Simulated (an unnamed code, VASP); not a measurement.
# MgHgO2 in two plane-wave programs

Aim: how closely do two programs agree when they are given the same cell, functional and k mesh? The cell is invented: As first built, before any earlier steps moved the atoms: it takes the BaSrO2 structure with some of its atoms replaced by other elements, volume scaled by an estimate. It may not be a known or stable phase. The cell comes out of the VASP series on this material, whose earlier steps may have relaxed, scaled or displaced it; both programs get it as it stands.

Main program and level: unnamed code; plane waves, with VASP 6.6.1 beside it; band structure at PBE, band structure at PBE, spin-orbit coupling and electric field gradients at PBE.

**1. The structure**

It takes space group P4/mmm (No. 123, tetragonal). The conventional cell has a = 3.329 Å, b = 3.329 Å, c = 4.668 Å, α = 90.00°, β = 90.00°, γ = 90.00°. Hg has 6 O at 2.33 to 2.35 Å nearest. Nearest to Mg lie 6 O at 2.33 to 2.35 Å. Nearest to O lie 2 Mg at 2.33 Å and 4 Hg at 2.35 Å. Nearest to O lie 2 Hg at 2.33 Å and 4 Mg at 2.35 Å. As first built, before any earlier steps moved the atoms: sites of the BaSrO2 structure (space group 123) filled with other elements, volume scaled by an estimate. Farther neighbours and most contacts between anions are not listed.

As a file:

```cif
data_structure
_symmetry_space_group_name_H-M 'P4/mmm'
_symmetry_Int_Tables_number 123
_cell_length_a 3.3286
_cell_length_b 3.3286
_cell_length_c 4.6680
_cell_angle_alpha 90.000
_cell_angle_beta 90.000
_cell_angle_gamma 90.000
_cell_volume 51.72
loop_
_atom_site_label
_atom_site_type_symbol
_atom_site_symmetry_multiplicity
_atom_site_Wyckoff_symbol
_atom_site_fract_x
_atom_site_fract_y
_atom_site_fract_z
_atom_site_occupancy
Hg1 Hg 1 a 0.00000 0.00000 0.00000 1
Mg1 Mg 1 d 0.50000 0.50000 0.50000 1
O1 O 1 c 0.50000 0.50000 0.00000 1
O2 O 1 b 0.00000 0.00000 0.50000 1
```

**2. The unnamed code: band structure, PBE**

The unnamed code runs on its default PAW (the set named soft_2) files.

The same path points are solved in both programs, so levels can be compared one by one.

input.yaml reads:

```yaml
crystal:
  lattice:
    - [3.3285917609, 0.0, 0.0]
    - [0.0, 3.3285917609, 0.0]
    - [0.0, 0.0, 4.6680477261]
  atoms:
    - { symbol: Hg, position: [0.0, 0.0, 0.0] }
    - { symbol: Mg, position: [0.5, 0.5, 0.5] }
    - { symbol: O, position: [0.5, 0.5, 0.0] }
    - { symbol: O, position: [0.0, 0.0, 0.5] }
hamiltonian:
  xc: pbe
  pseudopotentials: { kind: paw }
kpoints:
  mp_grid: { grid: [8, 8, 6] }
  band_path:
    path:
      - [0.0, 0.0, 0.0]
      - [0.0, 0.13333, 0.0]
      - [0.0, 0.3, 0.0]
      - [0.0, 0.46667, 0.0]
      - [0.1, 0.5, 0.0]
      - [0.26667, 0.5, 0.0]
      - [0.43333, 0.5, 0.0]
      - [0.43333, 0.43333, 0.0]
      - [0.26667, 0.26667, 0.0]
      - [0.1, 0.1, 0.0]
      - [0.0, 0.0, 0.03333]
      - [0.0, 0.0, 0.2]
      - [0.0, 0.0, 0.36667]
      - [0.0, 0.0, 0.5]
      - [0.0, 0.16667, 0.5]
      - [0.0, 0.3, 0.5]
      - [0.0, 0.46667, 0.5]
      - [0.1, 0.5, 0.5]
      - [0.26667, 0.5, 0.5]
      - [0.43333, 0.5, 0.5]
      - [0.43333, 0.43333, 0.5]
      - [0.26667, 0.26667, 0.5]
      - [0.1, 0.1, 0.5]
      - [0.0, 0.5, 0.03333]
      - [0.0, 0.5, 0.2]
      - [0.0, 0.5, 0.36667]
      - [0.5, 0.5, 0.0]
      - [0.5, 0.5, 0.16667]
      - [0.5, 0.5, 0.33333]
      - [0.5, 0.5, 0.5]
    npoints: 1
scf:
  occupations: { method: gaussian, width: 0.05 }
  n_extra_bands: 8
output:
  forces: true
  stress: true
  eigenvalues: true
  write_density: true
  write_potential: true
  elf: true
  volumetric_format: npy
```

On the command line:

```
$ dft run input.yaml --threads 2 --pin off --max-ram 4608MiB --backend cpu --events-out ev --progress --plain --runs-dir out
```

Numbers of over 12 decimals in the logs are rounded to 6 here.

The program printed:

```text
scf.n_extra_bands = 8 over 21 filled bands (N_el = 42.0): the run solves 29 bands
Engine: dft, aarch64-unknown-linux-gnu
Pseudopotentials: kind: paw
Pseudopotential: Hg, paw, valence charge 20, recommended cutoff 420 eV (normal), Hg.paw
Pseudopotential: Mg, paw, valence charge 10, recommended cutoff 420 eV (normal), Mg.paw
Pseudopotential: O, paw, valence charge 6, recommended cutoff 420 eV (normal), O.paw
Functional definition: PBE
  parameter kappa = 0.804
  parameter beta = 0.066725
  exchange = pbe_x(kappa = kappa, mu = beta*pi^2/3)
  correlation = pbe_c(beta = beta)
Crystal: 4 atoms, lattice volume = 51.720 Å³
Basis set: ecut = 420 eV, 1023 PW (Γ), exchange–correlation on 48×48×64 points (8 copies of the dense FFT grid, shifted against one another)
Bands: 29, of which v1, the nominal top of the filled ones, is band 21 counted from 1 (20 counted from 0)
Symmetry: 16 space group operations
Space group: P4/mmm (ITA 123), of the structure as read, at distance tolerance 3.7e-5 Å
k-points: 60 of 384
Non-local potential: Hg, projectors of the file, l = 0: 3, l = 1: 2, l = 2: 2, l = 3: 1
Non-local potential: Mg, projectors of the file, l = 0: 3, l = 1: 2, l = 2: 1
Non-local potential: O, projectors of the file, l = 0: 2, l = 1: 2, l = 2: 1
PAW form: soft (Blöchl's): semilocal exchange-correlation on the pseudo side does not see the compensation charge
PAW one-centre angular grid: Hg, 590 points (default); XC on 64 Gauss nodes
PAW one-centre angular grid: Mg, 110 points (default); XC on 64 Gauss nodes
PAW one-centre angular grid: O, 110 points (default); XC on 64 Gauss nodes
Initial density: superposition of atomic densities (neutral atoms: chi_scale 0, normalization atom), corrected by the library's trained network
Initial wavefunctions: pseudopotential atomic-orbital guess
Functional: x = pbe(κ = 0.804, μ = 0.219515), c = pbe(β = 0.066725)
SCF iter   1: F=—  HF=-16871.948635 eV  |F-HF|=—  |Δ(HF+E_count)|=         —  Δρ=2.35e-3  dr2=4.56e-3  ethr=1.77e-3  ⟨swp⟩=5.7  Hψ=7066  notcnv=0  defer=24
preconditioner: auto → Kerker (q_TF=auto, 2.635 Å⁻¹)  [metal: Δε(μ)=0.006 eV  Ē_g=14.703 eV  σ=0.050 eV  W_gap=0.07  n_scr=14 (ndim 8)  ℏωp=26.3 eV  f_vac=0.000  D(μ)=1.30/eV (n_scr^D=6)]
SCF iter   2: F=—  HF=-16871.950369 eV  |F-HF|=—  |Δ(HF+E_count)|=   1.73e-3  Δρ=1.45e-3  dr2=2.43e-3  ethr=1.09e-5  ⟨swp⟩=2.1  Hψ=2943  notcnv=0  defer=62
SCF iter   3: F=—  HF=-16871.949878 eV  |F-HF|=—  |Δ(HF+E_count)|=   4.91e-4  Δρ=4.72e-4  dr2=4.11e-4  ethr=5.78e-6  ⟨swp⟩=1.2  Hψ=1591  notcnv=0  defer=62
SCF iter   4: F=—  HF=-16871.949720 eV  |F-HF|=—  |Δ(HF+E_count)|=   1.57e-4  Δρ=2.50e-4  dr2=7.73e-5  ethr=9.78e-7  ⟨swp⟩=1.9  Hψ=1805  notcnv=0  defer=62
SCF iter   5: F=—  HF=-16871.949887 eV  |F-HF|=—  |Δ(HF+E_count)|=   1.67e-4  Δρ=9.41e-5  dr2=4.59e-6  ethr=1.84e-7  ⟨swp⟩=2.1  Hψ=2217  notcnv=0  defer=62
SCF iter   6: F=—  HF=-16871.949887 eV  |F-HF|=—  |Δ(HF+E_count)|=   2.14e-8  Δρ=2.65e-5  dr2=3.84e-7  ethr=1.09e-8  ⟨swp⟩=2.4  Hψ=2151  notcnv=0  defer=62
SCF iter   7: F=-16871.949887 eV  HF=-16871.949887 eV  |F-HF|=6.28e-9  |Δ(HF+E_count)|=   3.20e-8  Δρ=5.34e-6  dr2=1.62e-8  ethr=2.38e-10  ⟨swp⟩=11.7  Hψ=11273  notcnv=0
SCF 1 converged in 7 iterations: F = -16871.949887 eV  dr2 = 1.62e-8
  greatest PAW one-centre occupation: 1.000 electrons in one spin orbital (limit 2), on the Hg atom at site 0 (counted from 0), in its partial waves of l = 0
NSCF: frozen V_eff on 30 k-points
SCF converged after 7 iterations
Free energy (F): -16871.949887 eV
Harris-Foulkes:  -16871.949887 eV  (|F-HF|=6.28e-9)
Internal energy: -16871.948488 eV  (E = F + TS)
E sigma→0 (E₀):  -16871.949188 eV
Entropy (-TS):   -0.001399 eV (-0.350 meV/atom)
Fermi energy:    11.189584 eV
--- Per-component energies (eV) ---
  E_band       = -704.441287
  E_kinetic    = 1027.595587
  E_local      = -4569.212833  (includes V_loc(G=0)·N_el)
  E_nonlocal   = 266.353385
  E_hartree    = 1799.459147
  E_xc         = -396.675027
  E_vxc        = -487.698003  (∫ρ·V_xc dr)
  E_paw        = -10552.976110  (= ΣΔE_a)
  E_vpaw       = -540.402018  (= ΣTr[D̂ρ^β])
  E_aug_tail   = 0.005818  (compensation charges beyond the density's cutoff)
  E_ewald      = -4446.498455
  E_smearing   = -0.001399  (= −TS)
  E_closure    = 0.000000  (closes the sum)
  Σ components = -16871.949887   (vs F -16871.949887, Δ=0.00e0)
--- Forces (eV/Å), atoms counted from 1 ---
  atom   1  Hg    -0.00000000     0.00000000     0.00000000
  atom   2  Mg     0.00000000    -0.00000000     0.00000000
  atom   3  O      0.00000000     0.00000000     0.00000000
  atom   4  O      0.00000000    -0.00000000     0.00000000
  max |Σ_I F_I| component: 6.51e-30 eV/Å
--- Stress (GPa, compression-positive) ---
       -0.469711       0.000000       0.000000
        0.000000      -0.469711       0.000000
        0.000000       0.000000      -0.549953
  P = ⅓ Tr σ = -0.4965 GPa (-4.965 kbar)
--- Band table (eV; the first three rows and the last of 60) ---
  k-point 0: bands = [... 17 lower, 7.9562, 8.8926, 8.9498, 8.9498, 9.4335, 14.7407, 18.9974, 19.4232, ... 4 higher]
  k-point 1: bands = [... 17 lower, 8.0462, 8.1567, 8.9636, 8.9636, 10.7101, 14.8599, 19.0398, 19.3662, ... 4 higher]
  k-point 2: bands = [... 17 lower, 8.2080, 8.2080, 8.9989, 8.9989, 12.4242, 14.8395, 19.2537, 19.5696, ... 4 higher]
  k-point 59: bands = [... 17 lower, 7.7204, 7.9756, 7.9756, 8.7971, 15.0136, 17.8010, 18.2940, 18.2940, ... 4 higher]
```

Run time: 3.8 s. Hardware: 2 threads of Arm Neoverse V1, shared host; peak memory 0.36 GiB.

**3. VASP: band structure, PBE**

The same cell, functional, mesh and smearing now go to VASP, with its own data sets and cutoff.

Lines of VASP's logs that name or quote its potential files are left out.

INCAR reads:

```
SYSTEM = MgHgO2
PREC = Accurate
ENCUT = 520
EDIFF = 1E-06
NELM = 100
ISMEAR = 0
SIGMA = 0.05
LREAL = .FALSE.
ALGO = Normal
GGA = PE
NBANDS = 27
LORBIT = 11
LWAVE = .FALSE.
LCHARG = .FALSE.
KPAR = 2
```

POSCAR reads:

```
MgHgO2
1.0
    3.3285917609      0.0000000000      0.0000000000
    0.0000000000      3.3285917609      0.0000000000
    0.0000000000      0.0000000000      4.6680477261
Hg Mg O
1 1 2
Direct
    0.0000000000      0.0000000000      0.0000000000
    0.5000000000      0.5000000000      0.5000000000
    0.5000000000      0.5000000000      0.0000000000
    0.0000000000      0.0000000000      0.5000000000
```

KPOINTS reads:

```
Automatic mesh
0
Gamma
8 8 6
0 0 0
```

KPOINTS_OPT reads:

```
Line mode
16
Line-mode
Reciprocal
  0.00000000   0.00000000   0.00000000 GAMMA
  0.00000000   0.50000000   0.00000000 X

  0.00000000   0.50000000   0.00000000 X
  0.50000000   0.50000000   0.00000000 M

  0.50000000   0.50000000   0.00000000 M
  0.00000000   0.00000000   0.00000000 GAMMA

  0.00000000   0.00000000   0.00000000 GAMMA
  0.00000000   0.00000000   0.50000000 Z

  0.00000000   0.00000000   0.50000000 Z
  0.00000000   0.50000000   0.50000000 R

  0.00000000   0.50000000   0.50000000 R
  0.50000000   0.50000000   0.50000000 A

  0.50000000   0.50000000   0.50000000 A
  0.00000000   0.00000000   0.50000000 Z

  0.00000000   0.50000000   0.00000000 X
  0.00000000   0.50000000   0.50000000 R

  0.50000000   0.50000000   0.00000000 M
  0.50000000   0.50000000   0.50000000 A
```

PAW data sets: Hg, Mg and O (PBE family, release 64).

On the command line:

```
$ mpirun -np 2 vasp_std
```

The program printed:

```text
[banner, memory and clock lines left out]
running    2 mpi-ranks, on    1 nodes
 distrk:  each k-point on    1 cores,    2 groups
 distr:  one band on    1 cores,    1 groups

 POSCAR found type information on POSCAR HgMgO
 POSCAR found :  3 types and       4 ions
 LDA part: xc-table for (Slater+PW92), standard interpolation
 POSCAR, INCAR and KPOINTS ok, starting setup
 FFT: planning ... GRIDC
 FFT: planning ... GRID_SOFT
 FFT: planning ... GRID
 WAVECAR not read
 entering main loop
       N       E                     dE             d eps       ncg     rms          rms(c)
DAV:   1     0.171238710720E+03    0.17124E+03   -0.13052E+04  3264   0.919E+02
DAV:   2    -0.113035782127E+02   -0.18254E+03   -0.16824E+03  3723   0.242E+02
DAV:   3    -0.197836852720E+02   -0.84801E+01   -0.84272E+01  3847   0.552E+01
DAV:   4    -0.198214375369E+02   -0.37752E-01   -0.37746E-01  3772   0.386E+00
DAV:   5    -0.198215755310E+02   -0.13799E-03   -0.13799E-03  3714   0.234E-01    0.148E+01
DAV:   6    -0.164664345803E+02    0.33551E+01   -0.75243E+00  3980   0.323E+01    0.122E+01
DAV:   7    -0.164324400330E+02    0.33995E-01   -0.14992E+00  3485   0.860E+00    0.695E+00
DAV:   8    -0.164017663539E+02    0.30674E-01   -0.26099E-01  3390   0.336E+00    0.120E+00
DAV:   9    -0.163878429558E+02    0.13923E-01   -0.30568E-02  3857   0.129E+00    0.232E-01
DAV:  10    -0.163879829002E+02   -0.13994E-03   -0.62499E-03  3488   0.504E-01    0.994E-02
DAV:  11    -0.163879995384E+02   -0.16638E-04   -0.25620E-04  3738   0.958E-02    0.520E-02
DAV:  12    -0.163880587226E+02   -0.59184E-04   -0.86144E-05  3549   0.658E-02    0.178E-02
DAV:  13    -0.163880606177E+02   -0.18951E-05   -0.60243E-06  3863   0.293E-02    0.566E-03
DAV:  14    -0.163880609230E+02   -0.30531E-06   -0.11845E-06  2678   0.651E-03
   1 F= -.16388061E+02 E0= -.16387360E+02  d E =-.140234E-02
 Start KPOINTS_OPT (optional k-point list driver)
k-point batch [1-60\144]
       N       E                     dE             ncg
DAV:   1     0.630905446927E+04   -0.26137E+05     3304
DAV:   2    -0.430261348185E+04   -0.10612E+05     3802
DAV:   3    -0.478545310026E+04   -0.48284E+03     3802
DAV:   4    -0.478759217151E+04   -0.21391E+01     3767
DAV:   5    -0.478760098943E+04   -0.88179E-02     3770
DAV:   6    -0.478760105058E+04   -0.61156E-04     3772
DAV:   7    -0.478760105107E+04   -0.48330E-06     2891
[...]
k-point batch [121-144\144]
       N       E                     dE             ncg
DAV:   1     0.342926733604E+05   -0.22920E+05     1320
DAV:   2     0.301015204707E+05   -0.41912E+04     1542
DAV:   3     0.299153821619E+05   -0.18614E+03     1530
DAV:   4     0.299145581735E+05   -0.82399E+00     1434
DAV:   5     0.299145548377E+05   -0.33358E-02     1464
DAV:   6     0.299145548144E+05   -0.23245E-04     1496
DAV:   7     0.299145548143E+05   -0.18613E-06     1082
```

Parts of OUTCAR (step 3):

```text
ion  position               nearest neighbor table
   1  0.000  0.000  0.000-   4 2.33   4 2.33   3 2.35   3 2.35   3 2.35   3 2.35   2 3.31   2 3.31
                             2 3.31   2 3.31   2 3.31   2 3.31   2 3.31   2 3.31
   2  0.500  0.500  0.500-   3 2.33   3 2.33   4 2.35   4 2.35   4 2.35   4 2.35   1 3.31   1 3.31
                             1 3.31   1 3.31   1 3.31   1 3.31   1 3.31   1 3.31
   3  0.500  0.500  0.000-   2 2.33   2 2.33   1 2.35   1 2.35   1 2.35   1 2.35
   4  0.000  0.000  0.500-   1 2.33   1 2.33   2 2.35   2 2.35   2 2.35   2 2.35

  LATTYP: Found a simple tetragonal cell.
 ALAT       =     3.3285917609
 C/A-ratio  =     1.4024092053

 Subroutine GETGRP returns: Found 16 space group operations
 (whereof 16 operations were pure point group operations)

The static configuration has the point symmetry D_4h.

 Found     60 irreducible k-points:

   k-points           NKPTS =     60   k-points in BZ     NKDIM =     60   number of bands    NBANDS=     27

   dimension x,y,z NGX =    28 NGY =   28 NGZ =   36
   dimension x,y,z NGXF=    56 NGYF=   56 NGZF=   72

   ENCUT  =  520.0 eV  38.22 Ry    6.18 a.u.   6.19  6.19  8.68*2*pi/ulx,y,z

   NELECT =      26.0000    total number of electrons

 k-points in reciprocal lattice and weights: Automatic mesh
   0.00000000  0.00000000  0.00000000       0.003
   0.12500000  0.00000000  0.00000000       0.010
   0.25000000  0.00000000  0.00000000       0.010
   0.37500000  0.00000000  0.00000000       0.010
   0.50000000  0.00000000  0.00000000       0.005
   0.12500000  0.12500000  0.00000000       0.010
   0.25000000  0.12500000  0.00000000       0.021
   0.37500000  0.12500000  0.00000000       0.021
   0.50000000  0.12500000  0.00000000       0.010
[...]
0.50000000  0.37500000  0.50000000       0.010
   0.50000000  0.50000000  0.50000000       0.003

 average (electrostatic) potential at core
       1 -38.8489       2 -38.1120       3 -71.6557       4 -71.5466

 E-fermi :   3.4155

 k-point     1 :       0.0000    0.0000    0.0000
  band No.  band energies     occupation
    ...
     10       0.1986      2.00000
     11       1.1471      2.00000
     12       1.2016      2.00000
     13       1.2016      2.00000
     14       1.6421      2.00000
     15       6.9340      0.00000
     16      11.2505      0.00000
     17      11.6484      0.00000
     18      15.9149      0.00000
     19      15.9149      0.00000
    ...

 k-point     2 :       0.1250    0.0000    0.0000
  band No.  band energies     occupation
    ...
     10       0.3753      2.00000
     11       0.5266      2.00000
     12       1.1381      2.00000
     13       1.4218      2.00000
     14       2.8667      2.00000
     15       7.3394      0.00000
     16      11.2221      0.00000
     17      11.5285      0.00000
     18      15.7263      0.00000
     19      15.7496      0.00000
    ...

 k-point     3 :       0.2500    0.0000    0.0000
  band No.  band energies     occupation
    ...
      9      -0.4410      2.00000
     10      -0.2864      2.00000
     11       0.8034      2.00000
     12       1.1009      2.00000
     13       2.1891      2.00000
     14       4.4398      0.00000
     15       8.2896      0.00000
     16      10.7935      0.00000
     17      11.1316      0.00000
     18      14.1261      0.00000
    ...

  Total        0.0141338      0.0141338     -0.0082561      0.0000000      0.0000000      0.0000000
  in kB        0.4378369      0.4378369     -0.2557566      0.0000000      0.0000000      0.0000000
  external PRESSURE =       0.2066391 kB  Pullay stress =       0.0000000 kB

  energy-cutoff  :      520.00
  volume of cell :       51.72
      direct lattice vectors                 reciprocal lattice vectors
     3.328591761  0.000000000  0.000000000     0.300427349  0.000000000  0.000000000
     0.000000000  3.328591761  0.000000000     0.000000000  0.300427349  0.000000000
     0.000000000  0.000000000  4.668047726     0.000000000  0.000000000  0.214222317

 POSITION                                       TOTAL-FORCE (eV/Angst)
 -----------------------------------------------------------------------------------
      0.00000      0.00000      0.00000         0.000000      0.000000      0.000000
      1.66430      1.66430      2.33402         0.000000      0.000000      0.000000
      1.66430      1.66430      0.00000         0.000000      0.000000      0.000000
      0.00000      0.00000      2.33402         0.000000      0.000000      0.000000
 -----------------------------------------------------------------------------------
    total drift:                                0.000000      0.000000     -0.000000

  FREE ENERGIE OF THE ION-ELECTRON SYSTEM (eV)
  ---------------------------------------------------
  free  energy   TOTEN  =       -16.3880609230 eV

  energy  without entropy=      -16.3866585822  energy(sigma->0) =      -16.38735975

 total charge
# of ion       s       p       d       tot
------------------------------------------
    1        0.574   0.351   9.520  10.444
    2        0.117   0.099   0.035   0.251
    3        1.585   3.333   0.000   4.919
    4        1.566   3.363   0.000   4.929
--------------------------------------------------
tot          3.842   7.146   9.555  20.543

[... 3 further parts left out ...]
```

The run has no spin, yet a partly filled p shell of the light anion may carry a moment.

**4. Side by side**

Known differences besides the PAW data sets themselves: the data sets hold 42 valence electrons in the unnamed code (default PAW (the set named soft_2) files) and 26 in VASP; the cutoff is 420 eV in the unnamed code and 520 eV in VASP; VASP leaves aspherical gradient terms in its spheres out (LASPH is not set), the unnamed code keeps them. Total energies have different zeros and are not compared.

The two programs side by side:

```csv
quantity,unnamed code,VASP,difference
pressure (GPa),-0.50,0.02,-0.52
```

Levels from 3 eV below to 2 eV above the Fermi level differ by 15 meV r.m.s. and 31 meV at most; each VASP level is matched to the nearest of the unnamed code, which flatters the figure a little. The unnamed code's pressure holds a Pulay correction of 0.48 GPa; VASP's holds none.

(Continued in part 2 of 2.)

[Lines on the potential files, build, host, timing and source positions are cut from VASP's logs without a mark.]

[Logs are printed without paths, hosts, clocks, repeated set-up lines and the standing remarks that a program may print on its own settings, such as how far it seeks lower states.]

[Hosts, paths, dates, database ids (printed as entryN), source tags and the programs' standing remarks are cut or masked in the printed files.]
